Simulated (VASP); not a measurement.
# CuPd (R-3m) in VASP: further runs

Runs on CuPd. Level: r2SCAN. Tasks: electric field gradients.

All numbers are computed with VASP 6.6.1; they aren't measurements. Logs are shortened: lines on timing, memory, paths and dates and some standing lists are left out, and cuts for length are marked.

## 1. The cell of the first run

Symmetry: R-3m, No. 166, trigonal system. The conventional cell has a = 2.220 Å, b = 2.220 Å, c = 10.370 Å, α = 90.00°, β = 90.00°, γ = 120.00°. Within 2.8 Å of Cu (site symmetry -3m) lie 6 Pd at 2.15 Å and 6 Cu at 2.22 Å. Within 2.8 Å of Pd (site symmetry -3m) lie 6 Cu at 2.15 Å and 6 Pd at 2.22 Å.

## 2. Electric field gradients, r2SCAN (7.37 Å³/atom)

File POSCAR:

```
CuPd
1.0
    1.1098334230      0.6407626255      3.4566794078
   -1.1098334230      0.6407626255      3.4566794078
    0.0000000000     -1.2815252511      3.4566794078
Cu Pd
1 1
Direct
    0.0000000000      0.0000000000      0.0000000000
    0.5000000000      0.5000000000      0.5000000000
```

File INCAR.step1:

```
SYSTEM = CuPd
ALGO = Normal ; EDIFF = 1E-4
ENCUT = 520 ; GGA = PE
ISMEAR = -1 ; LASPH = .True.
LCHARG = .False. ; LREAL = .False.
LWAVE = .True. ; NBANDS = 18
NELM = 80 ; PREC = Accurate
SIGMA = 0.05
```

File INCAR.step2:

```
SYSTEM = CuPd
ALGO = Normal ; EDIFF = 1E-8
ENCUT = 520 ; ISIF = 2
ISMEAR = -1 ; ISTART = 1
LASPH = .True. ; LCHARG = .False.
LEFG = .True. ; LMIXTAU = .True.
LREAL = .False. ; LWAVE = .False.
METAGGA = R2SCAN ; NBANDS = 18
NELM = 80 ; PREC = Accurate
SIGMA = 0.05
```

File KPOINTS:

```
k-points
0
Gamma
  15 15 15
  0 0 0
```

Potentials or basis: VASP PAW PBE potentials, release 64 (Cu, Pd).

Launch:

```sh
$ cat potpaw_PBE.64/Cu/POTCAR potpaw_PBE.64/Pd/POTCAR > POTCAR
$ cp INCAR.step1 INCAR
$ mpirun -np 1 vasp_std > vasp.out
$ cp INCAR.step2 INCAR
$ mpirun -np 1 vasp_std > vasp.out
```

OUTCAR:

```text
SYSTEM = CuPd
   EDIFF = 1E-8
   ENCUT = 520
   ISIF = 2
   ISMEAR = -1
   ISTART = 1
   LASPH = .True.
   LREAL = .False.
   METAGGA = R2SCAN
   NELM = 80
   PREC = Accurate

 ion  position               nearest neighbor table
   1  0.000  0.000  0.000-   2 2.15   2 2.15   2 2.15   2 2.15   2 2.15   2 2.15   2 3.09   2 3.09
                             2 3.09
   2  0.500  0.500  0.500-   1 2.15   1 2.15   1 2.15   1 2.15   1 2.15   1 2.15   1 3.09   1 3.09
                             1 3.09

  LATTYP: Found a trigonal (rhomboedric) cell.
 ALAT       =     3.6865891414
 COS(alpha) =     0.8187424457

  Lattice vectors:

 A1 = (   1.1098334230,   0.6407626255,   3.4566794078)
 A2 = (  -1.1098334230,   0.6407626255,   3.4566794078)
 A3 = (   0.0000000000,  -1.2815252511,   3.4566794078)

Analysis of symmetry for initial positions (statically):
=====================================================================
 Subroutine PRICEL returns:
 Original cell was already a primitive cell.

 Routine SETGRP: Setting up the symmetry group for a
 trigonal (rhombohedral) supercell.

 Subroutine GETGRP returns: Found 12 space group operations
 (whereof 12 operations were pure point group operations)
 out of a pool of 12 trial point group operations.

The static configuration has the point symmetry D_3d.

Analysis of symmetry for dynamics (positions and initial velocities):
=====================================================================
 Subroutine PRICEL returns:
 Original cell was already a primitive cell.

 Routine SETGRP: Setting up the symmetry group for a
 trigonal (rhombohedral) supercell.

 Subroutine GETGRP returns: Found 12 space group operations
 (whereof 12 operations were pure point group operations)
 out of a pool of 12 trial point group operations.

The dynamic configuration has the point symmetry D_3d.

 Subroutine INISYM returns: Found 12 space group operations
 (whereof 12 operations are pure point group operations),
 and found     1 'primitive' translations

----------------------------------------------------------------------------------------

                                     Primitive cell

  volume of cell :      14.7491

[... 124 lines left out ...]

 number of electron      21.0000009 magnetization

 Free energy of the ion-electron system (eV)
  ---------------------------------------------------
  ext. energy  EPLUGINS =         0.00000000
  ---------------------------------------------------
  free energy    TOTEN  =       -23.99989725 eV

  energy without entropy =      -23.99663866  energy(sigma->0) =      -23.99826795

 E-fermi :  21.2214     XC(G=0): -18.5506

 val. band max:       21.2144880005   @ k =  -0.4667  -0.4667   0.2000
 cond. band min:      21.2424735945   @ k =  -0.2000  -0.2667   0.1333
 fundamental gap:      0.0279855941
 Fermi energy:        21.2213540009

 k-point     1 :       0.0000    0.0000    0.0000
  band No.  band energies     occupation
      1       6.8865      2.00000
      2       9.2869      2.00000
      3      13.3623      2.00000
      4      13.3623      2.00000
      5      14.6935      2.00000
      6      14.6935      2.00000
[... 481 lines left out ...]
      5      14.5805      2.00000
      6      15.3032      2.00000
[... 10 lines left out ...]
     17      43.5259      0.00000
     18      45.6914      0.00000

 [... further k-points ...]

------------------------ aborting loop because EDIFF is reached ----------------------------------------

  FORCE on cell =-STRESS in cart. coord.  units (eV):
  Direction    XX          YY          ZZ          XY          YZ          ZX
  --------------------------------------------------------------------------------------
  -------------------------------------------------------------------------------------
  Total       43.3844909     43.3844909     44.4775721      0.0000000     -0.0000000     -0.0000000
  in kB     4712.8081742   4712.8081743   4831.5483568      0.0000000     -0.0000000     -0.0000000
  external PRESSURE =    4752.3882351 kB  Pullay stress =       0.0000000 kB

 VOLUME and BASIS-vectors are now :
 -----------------------------------------------------------------------------
  energy-cutoff  :      520.00
  volume of cell :       14.75
      direct lattice vectors                 reciprocal lattice vectors
     1.109833423  0.640762625  3.456679408     0.450518059  0.260106723  0.096431660
    -1.109833423  0.640762625  3.456679408    -0.450518059  0.260106723  0.096431660
     0.000000000 -1.281525251  3.456679408     0.000000000 -0.520213446  0.096431660

 POSITION                                       TOTAL-FORCE (eV/Angst)
 -----------------------------------------------------------------------------------
      0.00000      0.00000      0.00000        -0.000000      0.000000      0.000000
      0.00000     -0.00000      5.18502         0.000000     -0.000000     -0.000000
 -----------------------------------------------------------------------------------
    total drift:                                0.000000      0.000000      0.000000

  FREE ENERGIE OF THE ION-ELECTRON SYSTEM (eV)
  ---------------------------------------------------
  free  energy   TOTEN  =       -23.9998972510 eV

  energy  without entropy=      -23.9966386556  energy(sigma->0) =      -23.99826795

 Electric field gradients (V/A^2)
---------------------------------------------------------------------
 ion       V_xx      V_yy      V_zz      V_xy      V_xz      V_yz
---------------------------------------------------------------------
   1      29.401    29.401   -58.802    -0.000     0.000     0.000
   2     -18.336   -18.336    36.672    -0.000    -0.000     0.000
---------------------------------------------------------------------

 Electric field gradients after diagonalization (V/A^2)
 (convention: |V_zz| > |V_xx| > |V_yy|)
----------------------------------------------------------------------
 ion       V_xx      V_yy      V_zz     asymmetry (V_yy - V_xx)/ V_zz
----------------------------------------------------------------------
   1      29.401    29.401   -58.802       0.000
   2     -18.336   -18.336    36.672       0.000
----------------------------------------------------------------------

           NMR quadrupolar parameters

 Cq : quadrupolar parameter    Cq=e*Q*V_zz/h
 eta: asymmetry parameters     (V_yy - V_xx)/ V_zz
 Q  : nuclear electric quadrupole moment in mb (millibarn)
----------------------------------------------------------------------
 ion       Cq(MHz)       eta       Q (mb)
----------------------------------------------------------------------
   1      -0.142       0.000       1.000
   2       0.089       0.000       1.000
----------------------------------------------------------------------
```

OUTCAR.step1:

```text
SYSTEM = CuPd
   EDIFF = 1E-4
   ENCUT = 520
   GGA = PE
   ISMEAR = -1
   LASPH = .True.
   LREAL = .False.
[... 726 lines left out ...]
      0.00000      0.00000      0.00000         0.000000      0.000000     -0.000000
      0.00000     -0.00000      5.18502         0.000000      0.000000      0.000000
 -----------------------------------------------------------------------------------
    total drift:                                0.000000      0.000000      0.000000

  FREE ENERGIE OF THE ION-ELECTRON SYSTEM (eV)
  ---------------------------------------------------
  free  energy   TOTEN  =         1.2819889541 eV

  energy  without entropy=        1.2857086323  energy(sigma->0) =        1.28384879
```

Wall time 8.5 min (1 thread of Intel Xeon 6975P-C (Granite Rapids), shared host); peak memory 0.25 GiB.

What came out:

| Item | Value |
| --- | --- |
| Free energy | -23.9999 eV |
| Pressure | 475.2 GPa |
| Band gap on the k mesh | zero (an odd number of electrons rules out a gap without spin polarisation) |
| Largest electric field gradient by atom | Cu -58.8; Pd +36.7 V/Å² |

Levels at points of the mesh, in eV from the Fermi level:
```tsv
k point	band 8	band 9	band 10	band 11	band 12	band 13	band 14	band 15
(0.00, 0.00, 0.00)	-3.87	-3.87	-0.98	-0.98	-0.64	12.64	16.68	20.29
```

Electric field gradients, principal values (V/Å²):
```tsv
atom	least	middle	greatest (by size)
1 Cu	29.401	29.401	-58.802
2 Pd	-18.336	-18.336	36.672
```

Caveat: the stress differs along the axes, from 471 to 483 GPa; without QUAD_EFG the Cq values of the log hold for a quadrupole moment of 1 mb, not for the nuclei; the PAW data sets were made with another functional, which shifts forces and pressure a little.

## 3. Electric field gradients, r2SCAN (8.04 Å³/atom)

This run uses another cell than the first one, of 8.04 Å³/atom.

File POSCAR:

```
CuPd
1.0
    1.1424941541      0.6596193074      3.5584042923
   -1.1424941541      0.6596193074      3.5584042923
    0.0000000000     -1.3192386149      3.5584042923
Cu Pd
1 1
Direct
    0.0000000000      0.0000000000      0.0000000000
    0.5000000000      0.5000000000      0.5000000000
```

File INCAR.step1:

```
  ALGO = Normal
  EDIFF = 1E-4
  ENCUT = 520
  GGA = PE
  ISMEAR = -1
  LASPH = True
  LCHARG = False
  LREAL = False
  LWAVE = True
  NBANDS = 18
  NELM = 80
  PREC = Accurate
  SIGMA = 0.05
```

File INCAR.step2:

```
  ALGO = Normal
  EDIFF = 1E-8
  ENCUT = 520
  ISIF = 2
  ISMEAR = -1
  ISTART = 1
  LASPH = True
  LCHARG = False
  LEFG = True
  LMIXTAU = True
  LREAL = False
  LWAVE = False
  METAGGA = R2SCAN
  NBANDS = 18
  NELM = 80
  PREC = Accurate
  SIGMA = 0.05
```

File KPOINTS:

```
k-points
0
Gamma
  15 15 15
```

Potentials or basis: VASP PAW PBE potentials, release 64 (Cu, Pd).

Launch:

```sh
$ cat potpaw_PBE.64/Cu/POTCAR potpaw_PBE.64/Pd/POTCAR > POTCAR
$ cp INCAR.step1 INCAR
$ mpirun -np 1 vasp_std > vasp.out
$ cp INCAR.step2 INCAR
$ mpirun -np 1 vasp_std > vasp.out
```

OUTCAR:

```text
EDIFF = 1E-8
   ENCUT = 520
   ISIF = 2
   ISMEAR = -1
   ISTART = 1
   LASPH = True
   LREAL = False
   METAGGA = R2SCAN
   NELM = 80
   PREC = Accurate

 ion  position               nearest neighbor table
   1  0.000  0.000  0.000-   2 2.21   2 2.21   2 2.21   2 2.21   2 2.21   2 2.21
   2  0.500  0.500  0.500-   1 2.21   1 2.21   1 2.21   1 2.21   1 2.21   1 2.21

  LATTYP: Found a trigonal (rhomboedric) cell.
 ALAT       =     3.7950799241
 COS(alpha) =     0.8187424457

  Lattice vectors:

 A1 = (   1.1424941541,   0.6596193074,   3.5584042923)
 A2 = (  -1.1424941541,   0.6596193074,   3.5584042923)
 A3 = (   0.0000000000,  -1.3192386149,   3.5584042923)

Analysis of symmetry for initial positions (statically):
=====================================================================
 Subroutine PRICEL returns:
 Original cell was already a primitive cell.

 Routine SETGRP: Setting up the symmetry group for a
 trigonal (rhombohedral) supercell.

 Subroutine GETGRP returns: Found 12 space group operations
 (whereof 12 operations were pure point group operations)
 out of a pool of 12 trial point group operations.

The static configuration has the point symmetry D_3d.

Analysis of symmetry for dynamics (positions and initial velocities):
=====================================================================
 Subroutine PRICEL returns:
 Original cell was already a primitive cell.

 Routine SETGRP: Setting up the symmetry group for a
 trigonal (rhombohedral) supercell.

 Subroutine GETGRP returns: Found 12 space group operations
 (whereof 12 operations were pure point group operations)
 out of a pool of 12 trial point group operations.

The dynamic configuration has the point symmetry D_3d.

 Subroutine INISYM returns: Found 12 space group operations
 (whereof 12 operations are pure point group operations),
 and found     1 'primitive' translations

----------------------------------------------------------------------------------------

                                     Primitive cell

  volume of cell :      16.0899

  direct lattice vectors                    reciprocal lattice vectors
     1.142494154  0.659619307  3.558404292     0.437639001  0.252670995  0.093674947
    -1.142494154  0.659619307  3.558404292    -0.437639001  0.252670995  0.093674947
     0.000000000 -1.319238615  3.558404292     0.000000000 -0.505341990  0.093674947

  length of vectors
     3.795079924  3.795079924  3.795079924     0.513950895  0.513950895  0.513950895

  position of ions in fractional coordinates (direct lattice)
     0.000000000  0.000000000  0.000000000
     0.500000000  0.500000000  0.500000000

  ion indices of the primitive-cell ions
   primitive index   ion index
                 1           1
                 2           2

----------------------------------------------------------------------------------------

 KPOINTS: k-points

[... 72 lines left out ...]
   NFREE  =      0    steps in history (QN), initial steepest desc. (CG)
   ISIF   =      2    stress and relaxation
   ISYM   =      2    0-nonsym 1-usesym 2-fastsym
   POTIM  = 0.5000    time-step for ionic-motion
   TEBEG  =    0.0;   TEEND  =   0.0 temperature during run
   PSTRESS=    0.0 pullay stress
   NELECT =      21.0000    total number of electrons
   NUPDOWN=      -1.0000    fix difference up-down
   EMIN   =  10.00;   EMAX   =-10.00  energy-range for DOS
   EFERMI =   0.00;   METHOD = LEGACY
   ISMEAR =    -1;   SIGMA  =   0.05  broadening in eV -4-tet -1-fermi 0-gaus
   EFERMI_NEDOS =   21; number of points for ismear=-14 and -15
   IALGO  =     38    algorithm
   IMIX   =      4    mixing-type and parameters
     AMIX     =   0.40;   BMIX     =  1.00
     AMIX_MAG =   1.60;   BMIX_MAG =  1.00
  volume/ion in A,a.u.               =       8.04        54.29
  Fermi-wavevector in a.u.,A,eV,Ry     =   1.789081  3.380873 43.549668  3.200810
  Thomas-Fermi vector in A             =   2.852127
   LORBIT       =      0    0 simple, 1 ext, 2 COOP (PROOUT), +10 PAW based schemes
   METAGGA = R2SCAN    functional components
   LHFCALC =     F    Hartree Fock is set to
   AEXX    =    0.0000 exact exchange contribution
   IVDW    =     0    specifies the selected vdW correction
   LEPSILON=     F    determine dielectric tensor
   LRPA    =     F    only Hartree local field effects (RPA)
 non-spin polarized calculation
  energy-cutoff  :      520.00
  volume of cell :       16.09
 maximum number of plane-waves:       451
   NGX = 15   NGY = 15   NGZ = 15

 number of electron      20.9999994 magnetization

 Free energy of the ion-electron system (eV)
  ---------------------------------------------------
  ext. energy  EPLUGINS =         0.00000000
  ---------------------------------------------------
  free energy    TOTEN  =       -27.32451173 eV

  energy without entropy =      -27.32077512  energy(sigma->0) =      -27.32264342

 E-fermi :  18.7698     XC(G=0): -17.8092

 val. band max:       18.7550194629   @ k =   0.2000   0.2000   0.1333
 cond. band min:      18.7718888428   @ k =   0.4000   0.0000   0.0000
 fundamental gap:      0.0168693798
 Fermi energy:        18.7698204694

 k-point     1 :       0.0000    0.0000    0.0000
  band No.  band energies     occupation
      1       5.5147      2.00000
      2       8.1062      2.00000
      3      11.8916      2.00000
      4      11.8916      2.00000
      5      13.0873      2.00000
      6      13.0873      2.00000
[... 481 lines left out ...]
      5      12.9676      2.00000
      6      13.6149      2.00000
[... 10 lines left out ...]
     17      40.7159      0.00000
     18      42.7376      0.00000

 [... further k-points ...]

------------------------ aborting loop because EDIFF is reached ----------------------------------------

  FORCE on cell =-STRESS in cart. coord.  units (eV):
  Direction    XX          YY          ZZ          XY          YZ          ZX
  --------------------------------------------------------------------------------------
  -------------------------------------------------------------------------------------
  Total       32.6553030     32.6553030     33.5887783      0.0000000     -0.0000000      0.0000000
  in kB     3251.6995756   3251.6995758   3344.6517450      0.0000000     -0.0000000      0.0000000
  external PRESSURE =    3282.6836321 kB  Pullay stress =       0.0000000 kB

 VOLUME and BASIS-vectors are now :
 -----------------------------------------------------------------------------
  energy-cutoff  :      520.00
  volume of cell :       16.09
      direct lattice vectors                 reciprocal lattice vectors
     1.142494154  0.659619307  3.558404292     0.437639001  0.252670995  0.093674947
    -1.142494154  0.659619307  3.558404292    -0.437639001  0.252670995  0.093674947
     0.000000000 -1.319238615  3.558404292     0.000000000 -0.505341990  0.093674947

 POSITION                                       TOTAL-FORCE (eV/Angst)
 -----------------------------------------------------------------------------------
      0.00000      0.00000      0.00000         0.000000      0.000000     -0.000000
      0.00000     -0.00000      5.33761         0.000000      0.000000      0.000000
 -----------------------------------------------------------------------------------
    total drift:                                0.000000      0.000000      0.000000

  FREE ENERGIE OF THE ION-ELECTRON SYSTEM (eV)
  ---------------------------------------------------
  free  energy   TOTEN  =       -27.3245117262 eV

  energy  without entropy=      -27.3207751217  energy(sigma->0) =      -27.32264342

 Electric field gradients (V/A^2)
---------------------------------------------------------------------
 ion       V_xx      V_yy      V_zz      V_xy      V_xz      V_yz
---------------------------------------------------------------------
   1      26.279    26.279   -52.558     0.000     0.000     0.000
   2     -15.643   -15.643    31.286    -0.000     0.000     0.000
---------------------------------------------------------------------

 Electric field gradients after diagonalization (V/A^2)
 (convention: |V_zz| > |V_xx| > |V_yy|)
----------------------------------------------------------------------
 ion       V_xx      V_yy      V_zz     asymmetry (V_yy - V_xx)/ V_zz
----------------------------------------------------------------------
   1      26.279    26.279   -52.558       0.000
   2     -15.643   -15.643    31.286       0.000
----------------------------------------------------------------------

           NMR quadrupolar parameters

 Cq : quadrupolar parameter    Cq=e*Q*V_zz/h
 eta: asymmetry parameters     (V_yy - V_xx)/ V_zz
 Q  : nuclear electric quadrupole moment in mb (millibarn)
----------------------------------------------------------------------
 ion       Cq(MHz)       eta       Q (mb)
----------------------------------------------------------------------
   1      -0.127       0.000       1.000
   2       0.076       0.000       1.000
----------------------------------------------------------------------
```

Wall time 7.6 min (1 thread of Intel Xeon 6975P-C (Granite Rapids), shared host); peak memory 0.25 GiB.

Results:

| Quantity | Value |
| --- | --- |
| Free energy | -27.3245 eV |
| Pressure | 328.3 GPa |
| Band gap on the k mesh | zero (an odd number of electrons rules out a gap without spin polarisation) |
| Largest electric field gradient by atom | Cu -52.6; Pd +31.3 V/Å² |

Levels at points of the mesh, in eV from the Fermi level:
| k point | band 8 | band 9 | band 10 | band 11 | band 12 | band 13 | band 14 | band 15 |
| --- | --- | --- | --- | --- | --- | --- | --- | --- |
| (0.00, 0.00, 0.00) | -3.37 | -3.37 | -0.87 | -0.87 | -0.45 | 11.57 | 17.29 | 20.53 |

Electric field gradients, principal values (V/Å²):
```tsv
atom	least	middle	greatest (by size)
1 Cu	26.279	26.279	-52.558
2 Pd	-15.643	-15.643	31.286
```

Caveat: the stress differs along the axes, from 325 to 334 GPa; without QUAD_EFG the Cq values of the log hold for a quadrupole moment of 1 mb, not for the nuclei; the PAW data sets were made with another functional, which shifts forces and pressure a little.

[end of part 1 of 2]

The gap in the log of VASP goes by the Fermi energy; the results here count the filled bands.